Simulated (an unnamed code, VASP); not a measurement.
# Cross-check of ZrS2 between VASP and the unnamed code

One calculation is typed for both programs; each brings its own data sets and cutoff. How far apart do they land?

Program: the unnamed code. Level of theory: plane waves, with VASP 6.6.1 beside it; band structure at HSE06, spin-orbit coupling. Results are calculated unless marked as measured.

## Step 1: The structure

The structure is trigonal, space group P-3m1 (No. 164). The conventional cell has a = 3.661 Å, b = 3.661 Å, c = 5.827 Å, α = 90.00°, β = 90.00°, γ = 120.00°. Zr has 6 S at 2.53 Å nearest. Nearest to S lie 3 Zr at 2.53 Å. Farther neighbours and most contacts between anions are not listed.

Coordinates:

```xyz
3
Lattice="3.6615 0.0000 0.0000 -1.8307 3.1710 0.0000 0.0000 0.0000 5.8270" Properties=species:S:1:pos:R:3 pbc="T T T"
Zr    0.0000    0.0000    0.0000
S     0.0000    2.1140    1.3863
S     1.8307    1.0570    4.4407
```

## Step 2: VASP: band structure, HSE06, spin-orbit coupling

The same path points are solved in both programs, so levels can be compared one by one.

Lines of VASP's logs that name or quote its potential files are left out.

The input, INCAR:

```
SYSTEM = ZrS2
PREC = Accurate
ENCUT = 350
EDIFF = 1E-06
NELM = 100
ISMEAR = 0
SIGMA = 0.03
LREAL = .FALSE.
ALGO = Normal
LHFCALC = .TRUE.
AEXX = 0.25
GGA = PE
HFSCREEN = 0.2
LASPH = .TRUE.
LNONCOLLINEAR = .TRUE.
MAGMOM = 0 0 0 0 0 0 0 0 0
NBANDS = 36
GGA_COMPAT = .FALSE.
LSORBIT = .TRUE.
LMAXMIX = 4
PRECFOCK = Fast
LORBIT = 11
LWAVE = .FALSE.
LCHARG = .FALSE.
KPAR = 4
```

The input, POSCAR:

```
ZrS2
1.0
    3.6614999931      0.0000000000      0.0000000000
   -1.8307499965      3.1709520100      0.0000000000
    0.0000000000      0.0000000000      5.8270000000
Zr S
1 2
Direct
    0.0000000000      0.0000000000      0.0000000000
    0.3333333333      0.6666666667      0.2379099700
    0.6666666667      0.3333333333      0.7620900300
```

The input, KPOINTS:

```
Automatic mesh
0
Gamma
5 5 3
0 0 0
```

The input, KPOINTS_OPT:

```
Line mode
10
Line-mode
Reciprocal
  0.00000000   0.00000000   0.00000000 GAMMA
  0.50000000   0.00000000   0.00000000 M

  0.50000000   0.00000000   0.00000000 M
  0.33333333   0.33333333   0.00000000 K

  0.33333333   0.33333333   0.00000000 K
  0.00000000   0.00000000   0.00000000 GAMMA

  0.00000000   0.00000000   0.00000000 GAMMA
  0.00000000   0.00000000   0.50000000 A

  0.00000000   0.00000000   0.50000000 A
  0.50000000   0.00000000   0.50000000 L

  0.50000000   0.00000000   0.50000000 L
  0.33333333   0.33333333   0.50000000 H

  0.33333333   0.33333333   0.50000000 H
  0.00000000   0.00000000   0.50000000 A

  0.50000000   0.00000000   0.50000000 L
  0.50000000   0.00000000   0.00000000 M

  0.33333333   0.33333333   0.00000000 K
  0.33333333   0.33333333   0.50000000 H
```

The projector-augmented-wave data sets are Zr_sv and S (PBE family, release 64).

The run is started by

```console
mpirun -np 4 vasp_ncl
```

Numbers of over 12 decimals in the logs are rounded to 6 here.

What it wrote:

```text
[banner, memory and clock lines left out]
running    4 mpi-ranks, on    1 nodes
 distrk:  each k-point on    1 cores,    4 groups
 distr:  one band on    1 cores,    1 groups

 POSCAR found type information on POSCAR ZrS
 POSCAR found :  2 types and       3 ions
 LDA part: xc-table for (Slater+PW92), standard interpolation
 found WAVECAR, reading the header
 POSCAR, INCAR and KPOINTS ok, starting setup
 FFT: planning ... GRIDC
 FFT: planning ... GRID_SOFT
 FFT: planning ... GRID
 reading WAVECAR
 the WAVECAR file was read successfully
 initial charge from wavefunction
 entering main loop
       N       E                     dE             d eps       ncg     rms          rms(c)
DAV:   1    -0.255467739817E+02   -0.25547E+02   -0.91311E-01   884   0.757E+00    0.370E+00
DAV:   2    -0.255180117423E+02    0.28762E-01   -0.77826E-02   948   0.235E+00    0.258E+00
DAV:   3    -0.255145873050E+02    0.34244E-02   -0.30662E-02   960   0.121E+00    0.174E+00
DAV:   4    -0.255150920821E+02   -0.50478E-03   -0.43381E-03  1244   0.376E-01    0.104E+00
DAV:   5    -0.255144815347E+02    0.61055E-03   -0.10025E-03   988   0.237E-01    0.568E-01
DAV:   6    -0.255144799326E+02    0.16020E-05   -0.37808E-04  1136   0.120E-01    0.284E-01
DAV:   7    -0.255144555007E+02    0.24432E-04   -0.19835E-05  1088   0.388E-02    0.160E-01
DAV:   8    -0.255144492185E+02    0.62822E-05   -0.96250E-06  1120   0.258E-02    0.884E-02
DAV:   9    -0.255144482207E+02    0.99785E-06   -0.29444E-06   940   0.135E-02
   1 F= -.25514448E+02 E0= -.25514448E+02  d E =-.566189E-14  mag=    -0.0000     0.0000    -0.0000
 Start KPOINTS_OPT (optional k-point list driver)
k-point batch [1-12\90]
       N       E                     dE             ncg
DAV:   1    -0.806068461225E+03   -0.47467E+04      896
DAV:   2    -0.290412962023E+04   -0.20981E+04     1028
DAV:   3    -0.311888562509E+04   -0.21476E+03     1340
DAV:   4    -0.313254083817E+04   -0.13655E+02     1240
DAV:   5    -0.313329252768E+04   -0.75169E+00     1332
DAV:   6    -0.313331548664E+04   -0.22959E-01     1344
DAV:   7    -0.313331610184E+04   -0.61521E-03     1312
DAV:   8    -0.313331611657E+04   -0.14723E-04     1264
DAV:   9    -0.313331611694E+04   -0.37470E-06      768
[...]
k-point batch [85-90\90]
       N       E                     dE             ncg
DAV:   1     0.366706310701E+04   -0.49049E+04      464
DAV:   2     0.267576977578E+04   -0.99129E+03      528
DAV:   3     0.257816301708E+04   -0.97607E+02      664
DAV:   4     0.257246822688E+04   -0.56948E+01      596
DAV:   5     0.257212061464E+04   -0.34761E+00      672
DAV:   6     0.257210941513E+04   -0.11200E-01      604
DAV:   7     0.257210912291E+04   -0.29222E-03      648
DAV:   8     0.257210911382E+04   -0.90944E-05      532
DAV:   9     0.257210911356E+04   -0.25881E-06      380
```

Parts of OUTCAR (step 2):

```text
ion  position               nearest neighbor table
   1  0.000  0.000  0.000-   2 2.53   3 2.53   2 2.53   3 2.53   3 2.53   2 2.53
   2  0.333  0.667  0.238-   1 2.53   1 2.53   1 2.53
   3  0.667  0.333  0.762-   1 2.53   1 2.53   1 2.53

  LATTYP: Found a hexagonal cell.
 ALAT       =     3.6614999931
 C/A-ratio  =     1.5914242827

 Subroutine GETGRP returns: Found 12 space group operations
 (whereof 12 operations were pure point group operations)

The static configuration has the point symmetry D_3d.

 Found     12 irreducible k-points:

   k-points           NKPTS =     12   k-points in BZ     NKDIM =     75   number of bands    NBANDS=     36

   dimension x,y,z NGX =    24 NGY =   24 NGZ =   36
   dimension x,y,z NGXF=    48 NGYF=   48 NGZF=   72

   ENCUT  =  350.0 eV  25.72 Ry    5.07 a.u.   5.59  5.59  8.89*2*pi/ulx,y,z

   NELECT =      24.0000    total number of electrons

 k-points in reciprocal lattice and weights: Automatic mesh
   0.00000000  0.00000000  0.00000000       0.013
   0.20000000  0.00000000  0.00000000       0.080
   0.40000000  0.00000000  0.00000000       0.080
   0.20000000  0.20000000  0.00000000       0.080
   0.40000000  0.20000000  0.00000000       0.080
   0.00000000  0.00000000  0.33333333       0.027
   0.20000000  0.00000000  0.33333333       0.080
   0.00000000  0.20000000  0.33333333       0.080
   0.40000000  0.00000000  0.33333333       0.080
   0.00000000  0.40000000  0.33333333       0.080
   0.20000000  0.20000000  0.33333333       0.160
   0.40000000  0.20000000  0.33333333       0.160

  exchange ACFDT corr.  =         0.00000000  see jH, gK, PRB 81, 115126

 average (electrostatic) potential at core
       1 -74.4997       2 -82.0985       3 -82.0985

 E-fermi :   4.3342

 k-point     1 :       0.0000    0.0000    0.0000
  band No.  band energies     occupation
    ...
     20       3.9286      1.00000
     21       4.0475      1.00000
     22       4.0475      1.00000
     23       4.1859      1.00000
     24       4.1859      1.00000
     25       6.5918      0.00000
     26       6.5918      0.00000
     27       6.6061      0.00000
     28       6.6061      0.00000
     29       7.7713      0.00000
    ...

 k-point     2 :       0.2000    0.0000    0.0000
  band No.  band energies     occupation
    ...
     20       1.9816      1.00000
     21       3.1786      1.00000
     22       3.1786      1.00000
     23       4.0371      1.00000
     24       4.0371      1.00000
     25       6.6470      0.00000
     26       6.6470      0.00000
     27       7.6259      0.00000
     28       7.6259      0.00000
     29       8.1596      0.00000
    ...

 k-point     3 :       0.4000    0.0000    0.0000
  band No.  band energies     occupation
    ...
     20       1.2408      1.00000
     21       2.5808      1.00000
     22       2.5808      1.00000
     23       2.6994      1.00000
     24       2.6994      1.00000
     25       6.2818      0.00000
     26       6.2818      0.00000
     27       8.4262      0.00000
     28       8.4262      0.00000
     29       8.7969      0.00000
    ...

  energy-cutoff  :      350.00
  volume of cell :       67.65
      direct lattice vectors                 reciprocal lattice vectors
     3.661499993  0.000000000  0.000000000     0.273112113  0.157681352  0.000000000
    -1.830749997  3.170952010  0.000000000     0.000000000  0.315362704  0.000000000
     0.000000000  0.000000000  5.827000000     0.000000000  0.000000000  0.171614896

 POSITION                                       TOTAL-FORCE (eV/Angst)
 -----------------------------------------------------------------------------------
      0.00000      0.00000      0.00000        -0.000000      0.000000      0.000000
     -0.00000      2.11397      1.38630         0.000000      0.000000      0.582197
      1.83075      1.05698      4.44070        -0.000000     -0.000000     -0.582197
 -----------------------------------------------------------------------------------
    total drift:                               -0.000000     -0.000000     -0.000007

  FREE ENERGIE OF THE ION-ELECTRON SYSTEM (eV)
  ---------------------------------------------------
  free  energy   TOTEN  =       -25.5144482207 eV

  energy  without entropy=      -25.5144482207  energy(sigma->0) =      -25.51444822

 Spin-Orbit-Coupling matrix elements
 Ion:    1  E_soc:     -0.1344053
 Ion:    2  E_soc:     -0.0020306
 Ion:    3  E_soc:     -0.0020306

 total charge
# of ion       s       p       d       tot
------------------------------------------
    1        2.176   6.041   1.378   9.594
    2        1.337   2.465   0.000   3.802
    3        1.337   2.465   0.000   3.802
--------------------------------------------------
tot          4.850  10.971   1.378  17.199

 magnetization (x)
# of ion       s       p       d       tot
------------------------------------------
    1       -0.000   0.000  -0.000  -0.000
    2        0.000   0.000   0.000   0.000
    3        0.000   0.000   0.000   0.000
--------------------------------------------------
tot          0.000   0.000  -0.000   0.000

 magnetization (y)
# of ion       s       p       d       tot
------------------------------------------
    1        0.000   0.000   0.000   0.000
    2        0.000   0.000   0.000   0.000
    3        0.000   0.000   0.000   0.000
--------------------------------------------------
tot          0.000   0.000   0.000   0.000

 magnetization (z)
# of ion       s       p       d       tot
------------------------------------------
    1        0.000   0.000   0.000   0.000
    2        0.000   0.000   0.000   0.000
    3        0.000   0.000   0.000   0.000
--------------------------------------------------
tot          0.000   0.000   0.000   0.000

[... 3 further parts left out ...]
```

The k-mesh is coarse for exact exchange; levels may shift by about 0.1 eV on a finer one.

(Continued in part 2 of 2.)

[Lines on the potential files, build, host, timing and source positions are cut from VASP's logs without a mark.]

[Logs are printed without paths, hosts, clocks, repeated set-up lines and the standing remarks that a program may print on its own settings, such as how far it seeks lower states.]

[Hosts, paths, dates, database ids (printed as entryN), source tags and the programs' standing remarks are cut or masked in the printed files.]
